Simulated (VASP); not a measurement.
# BN: gap against volume and shear, part 2 of 4

Aim: follow the gap and pressure of BN through compression, expansion and shear. All runs use LDA. Left out of this account: 1 further run (self-consistent run: a reference on another mesh). The start is a cell from a database of measured crystal structures.

VASP 6.6.1; LDA; plane waves and PAW (B, N).

So far, least gap on mesh and path (eV): step 2 (bands, cell as listed) 4.04.

## 3. Bands, volume times 1.04

The cell is expanded evenly, with fractional positions held.

INCAR reads:

```
SYSTEM = BN
PREC = Accurate
ENCUT = 520
EDIFF = 1E-06
NELM = 100
ISMEAR = -1
SIGMA = 0.05
LREAL = .FALSE.
ALGO = Normal
GGA = CA
NBANDS = 22
LORBIT = 11
LWAVE = .FALSE.
LCHARG = .FALSE.
KPAR = 4
```

POSCAR reads:

```
BN
1.0
    2.5369410156      0.0000000000      0.0000000000
   -1.2684705078      2.1970553674      0.0000000000
    0.0000000000      0.0000000000      6.7488574207
B N
2 2
Direct
    0.3333333333      0.6666666667      0.2500000000
    0.6666666667      0.3333333333      0.7500000000
    0.3333333333      0.6666666667      0.7500000000
    0.6666666667      0.3333333333      0.2500000000
```

KPOINTS reads:

```
Automatic mesh
0
Gamma
11 11 4
0 0 0
```

KPOINTS_OPT reads:

```
Line mode
16
Line-mode
Reciprocal
  0.00000000   0.00000000   0.00000000 GAMMA
  0.50000000   0.00000000   0.00000000 M

  0.50000000   0.00000000   0.00000000 M
  0.33333333   0.33333333   0.00000000 K

  0.33333333   0.33333333   0.00000000 K
  0.00000000   0.00000000   0.00000000 GAMMA

  0.00000000   0.00000000   0.00000000 GAMMA
  0.00000000   0.00000000   0.50000000 A

  0.00000000   0.00000000   0.50000000 A
  0.50000000   0.00000000   0.50000000 L

  0.50000000   0.00000000   0.50000000 L
  0.33333333   0.33333333   0.50000000 H

  0.33333333   0.33333333   0.50000000 H
  0.00000000   0.00000000   0.50000000 A

  0.50000000   0.00000000   0.50000000 L
  0.50000000   0.00000000   0.00000000 M

  0.33333333   0.33333333   0.00000000 K
  0.33333333   0.33333333   0.50000000 H
```

PAW data sets: B and N (LDA family, release 64).

Run with:

```console
$ mpirun -np 4 vasp_std
```

What it wrote:

```text
[... set-up lines as in an earlier step ...]
 entering main loop
       N       E                     dE             d eps       ncg     rms          rms(c)
DAV:   1     0.387794825919E+02    0.38779E+02   -0.74442E+03  2120   0.667E+02
DAV:   2    -0.396053169450E+02   -0.78385E+02   -0.73123E+02  2680   0.174E+02
DAV:   3    -0.421795664659E+02   -0.25742E+01   -0.25547E+01  2710   0.276E+01
DAV:   4    -0.421893216158E+02   -0.97551E-02   -0.97545E-02  2362   0.197E+00
DAV:   5    -0.421893798510E+02   -0.58235E-04   -0.58235E-04  2566   0.129E-01    0.107E+01
DAV:   6    -0.389214384858E+02    0.32679E+01   -0.28394E+00  2274   0.129E+01    0.460E+00
DAV:   7    -0.386110455511E+02    0.31039E+00   -0.33339E-01  2552   0.354E+00    0.294E+00
DAV:   8    -0.384994395672E+02    0.11161E+00   -0.18875E-01  2520   0.245E+00    0.427E-01
DAV:   9    -0.384957830251E+02    0.36565E-02   -0.81065E-03  2340   0.618E-01    0.192E-01
DAV:  10    -0.384957619763E+02    0.21049E-04   -0.74133E-04  2514   0.154E-01    0.275E-02
DAV:  11    -0.384957508303E+02    0.11146E-04   -0.28061E-05  2476   0.354E-02    0.159E-02
DAV:  12    -0.384957541434E+02   -0.33131E-05   -0.33010E-06  2418   0.973E-03    0.153E-03
DAV:  13    -0.384957541673E+02   -0.23821E-07   -0.38570E-08  1320   0.131E-03
   1 F= -.38495754E+02 E0= -.38495754E+02  d E =-.997445E-10
 Start KPOINTS_OPT (optional k-point list driver)
k-point batch [1-48\144]
       N       E                     dE             ncg
DAV:   1    -0.264136114199E+03   -0.24858E+05     2112
DAV:   2    -0.375243771739E+04   -0.34883E+04     2742
DAV:   3    -0.386446095276E+04   -0.11202E+03     2634
DAV:   4    -0.386479259952E+04   -0.33165E+00     2280
DAV:   5    -0.386479390166E+04   -0.13021E-02     2584
DAV:   6    -0.386479391001E+04   -0.83409E-05     2454
DAV:   7    -0.386479391007E+04   -0.60005E-07     2144
[...]
k-point batch [97-144\144]
       N       E                     dE             ncg
DAV:   1    -0.496851536912E+03   -0.33136E+05     2112
DAV:   2    -0.383060617770E+04   -0.33338E+04     2656
DAV:   3    -0.393777042677E+04   -0.10716E+03     2750
DAV:   4    -0.393810107890E+04   -0.33065E+00     2254
DAV:   5    -0.393810233229E+04   -0.12534E-02     2570
DAV:   6    -0.393810233949E+04   -0.72043E-05     2454
DAV:   7    -0.393810233954E+04   -0.44163E-07     2142
```

Wall time 9.6 s (4 MPI ranks of Intel Xeon 6975P-C (Granite Rapids), shared host); peak memory 0.64 GiB.

From OUTCAR (step 3):

```text
  LATTYP: Found a hexagonal cell.
 ALAT       =     2.5369410156
 C/A-ratio  =     2.6602342661

 Found     48 irreducible k-points:

   ENCUT  =  520.0 eV  38.22 Ry    6.18 a.u.   4.72  4.72 12.55*2*pi/ulx,y,z

   NELECT =      16.0000    total number of electrons

 E-fermi :   2.8907

 k-point     1 :       0.0000    0.0000    0.0000
  band No.  band energies     occupation
    ...
      4      -2.1445      2.00000
      5       0.4622      2.00000
      6       0.4622      2.00000
      7       0.4966      2.00000
      8       0.4966      2.00000
      9       6.6852      0.00000
     10      11.5604      0.00000
     11      12.9576      0.00000
     12      12.9576      0.00000
     13      13.0739      0.00000
    ...

 k-point     2 :       0.0909   -0.0000    0.0000
  band No.  band energies     occupation
    ...
      4      -1.9509      2.00000
      5      -0.1733      2.00000
      6      -0.1445      2.00000
      7       0.1665      2.00000
      8       0.2055      2.00000
      9       6.9723      0.00000
     10      11.4639      0.00000
     11      12.7469      0.00000
     12      12.9695      0.00000
     13      13.6311      0.00000
    ...

  Total       -4.3797830     -4.3797830     -0.2455124      0.0000000      0.0000000      0.0000000
  in kB     -186.5441135   -186.5441135    -10.4568881      0.0000000      0.0000000      0.0000000
  external PRESSURE =    -127.8483717 kB  Pullay stress =       0.0000000 kB

  energy-cutoff  :      520.00
  volume of cell :       37.62
      direct lattice vectors                 reciprocal lattice vectors
     2.536941016  0.000000000  0.000000000     0.394175503  0.227577333  0.000000000
    -1.268470508  2.197055367  0.000000000     0.000000000  0.455154665  0.000000000
     0.000000000  0.000000000  6.748857421     0.000000000  0.000000000  0.148173230

 POSITION                                       TOTAL-FORCE (eV/Angst)
 -----------------------------------------------------------------------------------
     -0.00000      1.46470      1.68721        -0.000000      0.000000      0.000000
      1.26847      0.73235      5.06164        -0.000000     -0.000000      0.000000
     -0.00000      1.46470      5.06164         0.000000      0.000000      0.000000
      1.26847      0.73235      1.68721         0.000000     -0.000000      0.000000
 -----------------------------------------------------------------------------------
    total drift:                                0.000000     -0.000000      0.000000

  FREE ENERGIE OF THE ION-ELECTRON SYSTEM (eV)
  ---------------------------------------------------
  free  energy   TOTEN  =       -38.4957541673 eV

  energy  without entropy=      -38.4957541672  energy(sigma->0) =      -38.49575417

 total charge
# of ion       s       p       d       tot
------------------------------------------
    1        0.723   1.383   0.000   2.106
    2        0.723   1.383   0.000   2.106
    3        1.207   2.733   0.000   3.940
    4        1.207   2.733   0.000   3.940
--------------------------------------------------
tot          3.861   8.233   0.000  12.093

[... 4 parts as in an earlier step ...]

[... 7 further parts left out ...]
```

This step gave:

- free energy (TOTEN): -38.50 eV
- Fermi energy: 2.891 eV
- pressure: -12.78 GPa
- least gap on mesh and path: 4.000 eV
- least direct gap on mesh and path: 4.405 eV

The electronic bands at the labelled points (eV, zero at the valence-band top; v1 is the highest filled band, c1 the lowest empty one):

```
          point     v4     v3     v2     v1    c1    c2     c3     c4
              Γ  -1.42  -1.42  -1.39  -1.39  4.80  9.67  11.07  11.07
0.47 of the way  -4.66  -2.85  -2.80  -2.80  6.40  8.57   9.21  10.17
              M  -4.14  -4.08  -1.44  -0.46  4.00  5.33   9.07   9.49
0.47 of the way  -5.31  -5.24  -1.07  -0.23  4.21  5.19  10.54  11.24
              K  -7.04  -7.04  -0.12  -0.12  4.57  4.57  10.27  12.62
0.47 of the way  -4.19  -4.14  -3.73  -1.97  7.57  7.61   7.67  11.84
              Γ  -1.42  -1.42  -1.39  -1.39  4.80  9.67  11.07  11.07
0.53 of the way  -1.42  -1.42  -1.40  -1.40  5.57  8.71  11.09  11.09
              A  -1.41  -1.41  -1.41  -1.41  7.09  7.09  11.13  11.13
0.47 of the way  -3.83  -3.83  -2.83  -2.83  7.77  7.77   9.97   9.97
              L  -4.11  -4.11  -0.93  -0.93  4.45  4.45   9.45   9.45
0.47 of the way  -5.27  -5.27  -0.62  -0.62  4.51  4.51  11.16  11.16
              H  -7.05  -7.05  -0.04  -0.04  4.37  4.37  11.44  11.44
0.53 of the way  -3.66  -3.66  -3.40  -3.40  7.71  7.71  10.26  10.26
              A  -1.41  -1.41  -1.41  -1.41  7.09  7.09  11.13  11.13
      jump to L  -4.11  -4.11  -0.93  -0.93  4.45  4.45   9.45   9.45
0.53 of the way  -4.13  -4.08  -1.31  -0.58  4.07  5.06   9.22   9.50
              M  -4.14  -4.08  -1.44  -0.46  4.00  5.33   9.07   9.49
      jump to K  -7.04  -7.04  -0.12  -0.12  4.57  4.57  10.27  12.62
0.53 of the way  -7.05  -7.05  -0.07  -0.07  4.46  4.46  10.62  12.54
              H  -7.05  -7.05  -0.04  -0.04  4.37  4.37  11.44  11.44
```

Of the projections kept (B, N), the largest for each band there; the rest of the weight can lie on other orbitals:

```csv
point,v4,v3,v2,v1,c1,c2,c3,c4
Γ,N 0.70,N 0.70,N 0.70,N 0.70,N 0.99,N 0.97,B 0.82,B 0.82
M,N 0.59,N 0.59,N 0.82,N 0.92,B 0.98,B 0.72,B 0.54,B 0.71
K,B 0.53,B 0.53,N 0.99,N 0.99,B 0.95,B 0.95,-,N 0.79
Γ,N 0.70,N 0.70,N 0.70,N 0.70,N 0.99,N 0.97,B 0.82,B 0.82
A,N 0.70,N 0.70,N 0.70,N 0.70,N 0.96,N 0.96,B 0.81,B 0.81
L,N 0.59,N 0.59,N 0.87,N 0.87,B 0.85,B 0.85,B 0.67,B 0.67
```

The gap is 4.00 eV, indirect. That is -0.04 eV from the cell as listed. The pressure is -12.78 GPa.

## 4. Bands, volume times 1.08

The cell is expanded evenly, with fractional positions held.

INCAR is that of step 3.

POSCAR reads:

```
BN
1.0
    2.5690576024      0.0000000000      0.0000000000
   -1.2845288012      2.2248691475      0.0000000000
    0.0000000000      0.0000000000      6.8342950656
B N
2 2
Direct
    0.3333333333      0.6666666667      0.2500000000
    0.6666666667      0.3333333333      0.7500000000
    0.3333333333      0.6666666667      0.7500000000
    0.6666666667      0.3333333333      0.2500000000
```

KPOINTS is that of step 3.

KPOINTS_OPT is that of step 3.

Run with:

```console
$ mpirun -np 4 vasp_std
```

What it wrote:

```text
[... set-up lines as in an earlier step ...]
 entering main loop
       N       E                     dE             d eps       ncg     rms          rms(c)
DAV:   1     0.368805938557E+02    0.36881E+02   -0.73620E+03  2112   0.663E+02
DAV:   2    -0.393274596045E+02   -0.76208E+02   -0.70659E+02  2676   0.170E+02
DAV:   3    -0.417943635894E+02   -0.24669E+01   -0.24491E+01  2708   0.268E+01
DAV:   4    -0.418041676005E+02   -0.98040E-02   -0.98035E-02  2272   0.195E+00
DAV:   5    -0.418042290527E+02   -0.61452E-04   -0.61452E-04  2720   0.130E-01    0.104E+01
DAV:   6    -0.387302907201E+02    0.30739E+01   -0.27879E+00  2244   0.127E+01    0.445E+00
DAV:   7    -0.384588128863E+02    0.27148E+00   -0.30170E-01  2584   0.335E+00    0.287E+00
DAV:   8    -0.383519461042E+02    0.10687E+00   -0.18480E-01  2494   0.239E+00    0.435E-01
DAV:   9    -0.383481637183E+02    0.37824E-02   -0.80358E-03  2364   0.611E-01    0.182E-01
DAV:  10    -0.383481550491E+02    0.86693E-05   -0.76976E-04  2494   0.155E-01    0.274E-02
DAV:  11    -0.383481432954E+02    0.11754E-04   -0.26325E-05  2458   0.343E-02    0.154E-02
DAV:  12    -0.383481467822E+02   -0.34867E-05   -0.37407E-06  2456   0.995E-03    0.155E-03
DAV:  13    -0.383481468105E+02   -0.28353E-07   -0.43240E-08  1272   0.129E-03
   1 F= -.38348147E+02 E0= -.38348147E+02  d E =-.607599E-10
 Start KPOINTS_OPT (optional k-point list driver)
k-point batch [1-48\144]
       N       E                     dE             ncg
DAV:   1    -0.458697206885E+03   -0.26267E+05     2120
DAV:   2    -0.388273040643E+04   -0.34240E+04     2748
DAV:   3    -0.399346064929E+04   -0.11073E+03     2668
DAV:   4    -0.399381982330E+04   -0.35917E+00     2302
DAV:   5    -0.399382134308E+04   -0.15198E-02     2626
DAV:   6    -0.399382135349E+04   -0.10414E-04     2450
DAV:   7    -0.399382135357E+04   -0.78254E-07     2232
[...]
k-point batch [97-144\144]
       N       E                     dE             ncg
DAV:   1    -0.583910152531E+03   -0.33498E+05     2112
DAV:   2    -0.395802036839E+04   -0.33741E+04     2656
DAV:   3    -0.406742367502E+04   -0.10940E+03     2688
DAV:   4    -0.406777368441E+04   -0.35001E+00     2224
DAV:   5    -0.406777510250E+04   -0.14181E-02     2644
DAV:   6    -0.406777511124E+04   -0.87453E-05     2426
DAV:   7    -0.406777511130E+04   -0.56867E-07     2154
```

Wall time 10 s (4 MPI ranks); peak memory 0.65 GiB; 37 s of CPU time.

From OUTCAR (step 4):

```text
  LATTYP: Found a hexagonal cell.
 ALAT       =     2.5690576024
 C/A-ratio  =     2.6602342661

 Found     48 irreducible k-points:

   dimension x,y,z NGX =    20 NGY =   20 NGZ =   54
   dimension x,y,z NGXF=    40 NGYF=   40 NGZF=  108

   ENCUT  =  520.0 eV  38.22 Ry    6.18 a.u.   4.78  4.78 12.71*2*pi/ulx,y,z

   NELECT =      16.0000    total number of electrons

 E-fermi :   2.6616

 k-point     1 :       0.0000    0.0000    0.0000
  band No.  band energies     occupation
    ...
      4      -2.2674      2.00000
      5       0.1697      2.00000
      6       0.1697      2.00000
      7       0.2019      2.00000
      8       0.2019      2.00000
      9       6.3507      0.00000
     10      11.0421      0.00000
     11      12.4011      0.00000
     12      12.4011      0.00000
     13      12.5099      0.00000
    ...

 k-point     2 :       0.0909   -0.0000    0.0000
  band No.  band energies     occupation
    ...
      4      -2.0799      2.00000
      5      -0.4562      2.00000
      6      -0.4300      2.00000
      7      -0.1144      2.00000
      8      -0.0778      2.00000
      9       6.6381      0.00000
     10      10.9421      0.00000
     11      12.1301      0.00000
     12      12.3893      0.00000
     13      13.0235      0.00000
    ...

  Total       -7.1518014     -7.1518014     -0.3014888      0.0000000      0.0000000     -0.0000000
  in kB     -293.3283149   -293.3283149    -12.3654461      0.0000000      0.0000000     -0.0000000
  external PRESSURE =    -199.6740253 kB  Pullay stress =       0.0000000 kB

  energy-cutoff  :      520.00
  volume of cell :       39.06
      direct lattice vectors                 reciprocal lattice vectors
     2.569057602  0.000000000  0.000000000     0.389247792  0.224732318  0.000000000
    -1.284528801  2.224869148  0.000000000     0.000000000  0.449464635  0.000000000
     0.000000000  0.000000000  6.834295066     0.000000000  0.000000000  0.146320870

 POSITION                                       TOTAL-FORCE (eV/Angst)
 -----------------------------------------------------------------------------------
     -0.00000      1.48325      1.70857        -0.000000      0.000000      0.000000
      1.28453      0.74162      5.12572         0.000000      0.000000      0.000000
     -0.00000      1.48325      5.12572        -0.000000      0.000000      0.000000
      1.28453      0.74162      1.70857        -0.000000     -0.000000      0.000000
 -----------------------------------------------------------------------------------
    total drift:                               -0.000000      0.000000     -0.000000

  FREE ENERGIE OF THE ION-ELECTRON SYSTEM (eV)
  ---------------------------------------------------
  free  energy   TOTEN  =       -38.3481468105 eV

  energy  without entropy=      -38.3481468105  energy(sigma->0) =      -38.34814681

 total charge
# of ion       s       p       d       tot
------------------------------------------
    1        0.707   1.334   0.000   2.042
    2        0.707   1.334   0.000   2.042
    3        1.202   2.701   0.000   3.903
    4        1.202   2.701   0.000   3.903
--------------------------------------------------
tot          3.819   8.072   0.000  11.891

[... 3 parts as in an earlier step ...]

[... 7 further parts left out ...]
```

This step gave:

```yaml
free_energy_toten: -38.35 eV
fermi_energy: 2.662 eV
pressure: -19.97 GPa
least_gap_on_mesh_and_path: 3.958 eV
least_direct_gap_on_mesh_and_path: 4.316 eV
```

Electronic bands along the path, in eV, zero at the valence-band top; v1 is the highest filled band, c1 the lowest empty one:

```csv
point,v4,v3,v2,v1,c1,c2,c3,c4
Γ,-1.46,-1.46,-1.43,-1.43,4.72,9.41,10.77,10.77
0.47 of the way,-4.53,-2.84,-2.79,-2.71,6.29,8.32,8.93,9.80
M,-4.08,-4.02,-1.38,-0.45,3.96,5.21,8.72,9.11
0.47 of the way,-5.23,-5.17,-1.02,-0.23,4.15,5.06,10.21,10.83
K,-7.00,-7.00,-0.11,-0.11,4.47,4.47,10.20,12.31
0.47 of the way,-4.14,-4.09,-3.58,-1.91,7.40,7.44,7.45,11.51
Γ,-1.46,-1.46,-1.43,-1.43,4.72,9.41,10.77,10.77
0.47 of the way,-1.46,-1.46,-1.43,-1.43,5.29,8.65,10.78,10.78
A,-1.44,-1.44,-1.44,-1.44,6.90,6.90,10.82,10.82
0.53 of the way,-3.32,-3.32,-3.08,-3.08,7.41,7.41,9.33,9.33
L,-4.05,-4.05,-0.90,-0.90,4.39,4.39,9.07,9.07
0.47 of the way,-5.20,-5.20,-0.59,-0.59,4.43,4.43,10.75,10.75
H,-7.00,-7.00,-0.04,-0.04,4.28,4.28,11.32,11.32
0.47 of the way,-4.12,-4.12,-2.80,-2.80,7.11,7.11,10.07,10.07
A,-1.44,-1.44,-1.44,-1.44,6.90,6.90,10.82,10.82
jump to L,-4.05,-4.05,-0.90,-0.90,4.39,4.39,9.07,9.07
0.47 of the way,-4.07,-4.03,-1.22,-0.59,4.05,4.89,8.89,9.11
M,-4.08,-4.02,-1.38,-0.45,3.96,5.21,8.72,9.11
jump to K,-7.00,-7.00,-0.11,-0.11,4.47,4.47,10.20,12.31
0.47 of the way,-7.00,-7.00,-0.08,-0.08,4.38,4.38,10.46,12.51
H,-7.00,-7.00,-0.04,-0.04,4.28,4.28,11.32,11.32
```

Of the projections kept (B, N), the largest for each band there; the rest of the weight can lie on other orbitals:

| point | v4 | v3 | v2 | v1 | c1 | c2 | c3 | c4 |
| --- | --- | --- | --- | --- | --- | --- | --- | --- |
| Γ | N 0.70 | N 0.70 | N 0.70 | N 0.70 | N 0.98 | N 0.96 | B 0.81 | B 0.81 |
| M | N 0.60 | N 0.60 | N 0.83 | N 0.93 | B 0.98 | B 0.72 | B 0.56 | B 0.71 |
| K | B 0.53 | B 0.53 | N 0.99 | N 0.99 | B 0.95 | B 0.95 | - | N 0.79 |
| Γ | N 0.70 | N 0.70 | N 0.70 | N 0.70 | N 0.98 | N 0.96 | B 0.81 | B 0.81 |
| A | N 0.70 | N 0.70 | N 0.70 | N 0.70 | N 0.95 | N 0.95 | B 0.81 | B 0.81 |
| L | N 0.60 | N 0.60 | N 0.87 | N 0.87 | B 0.85 | B 0.85 | B 0.67 | B 0.67 |

The gap is 3.96 eV, indirect. That is -0.08 eV from the cell as listed. The pressure is -19.97 GPa.

[end of part 2 of 4]

[Lines on the potential files, build, host, timing and source positions are cut from VASP's logs without a mark.]

[Logs are printed without paths, hosts, clocks, repeated set-up lines and the standing remarks that a program may print on its own settings, such as how far it seeks lower states.]

[Hosts, paths, dates, database ids (printed as entryN), source tags and the programs' standing remarks are cut or masked in the printed files.]

[A measured line is paired with the nearest computed mode of its activity, which favours agreement.]

[In band tables of VASP the shares of atoms and orbitals are scaled to a sum of 1 inside the atoms' spheres.]
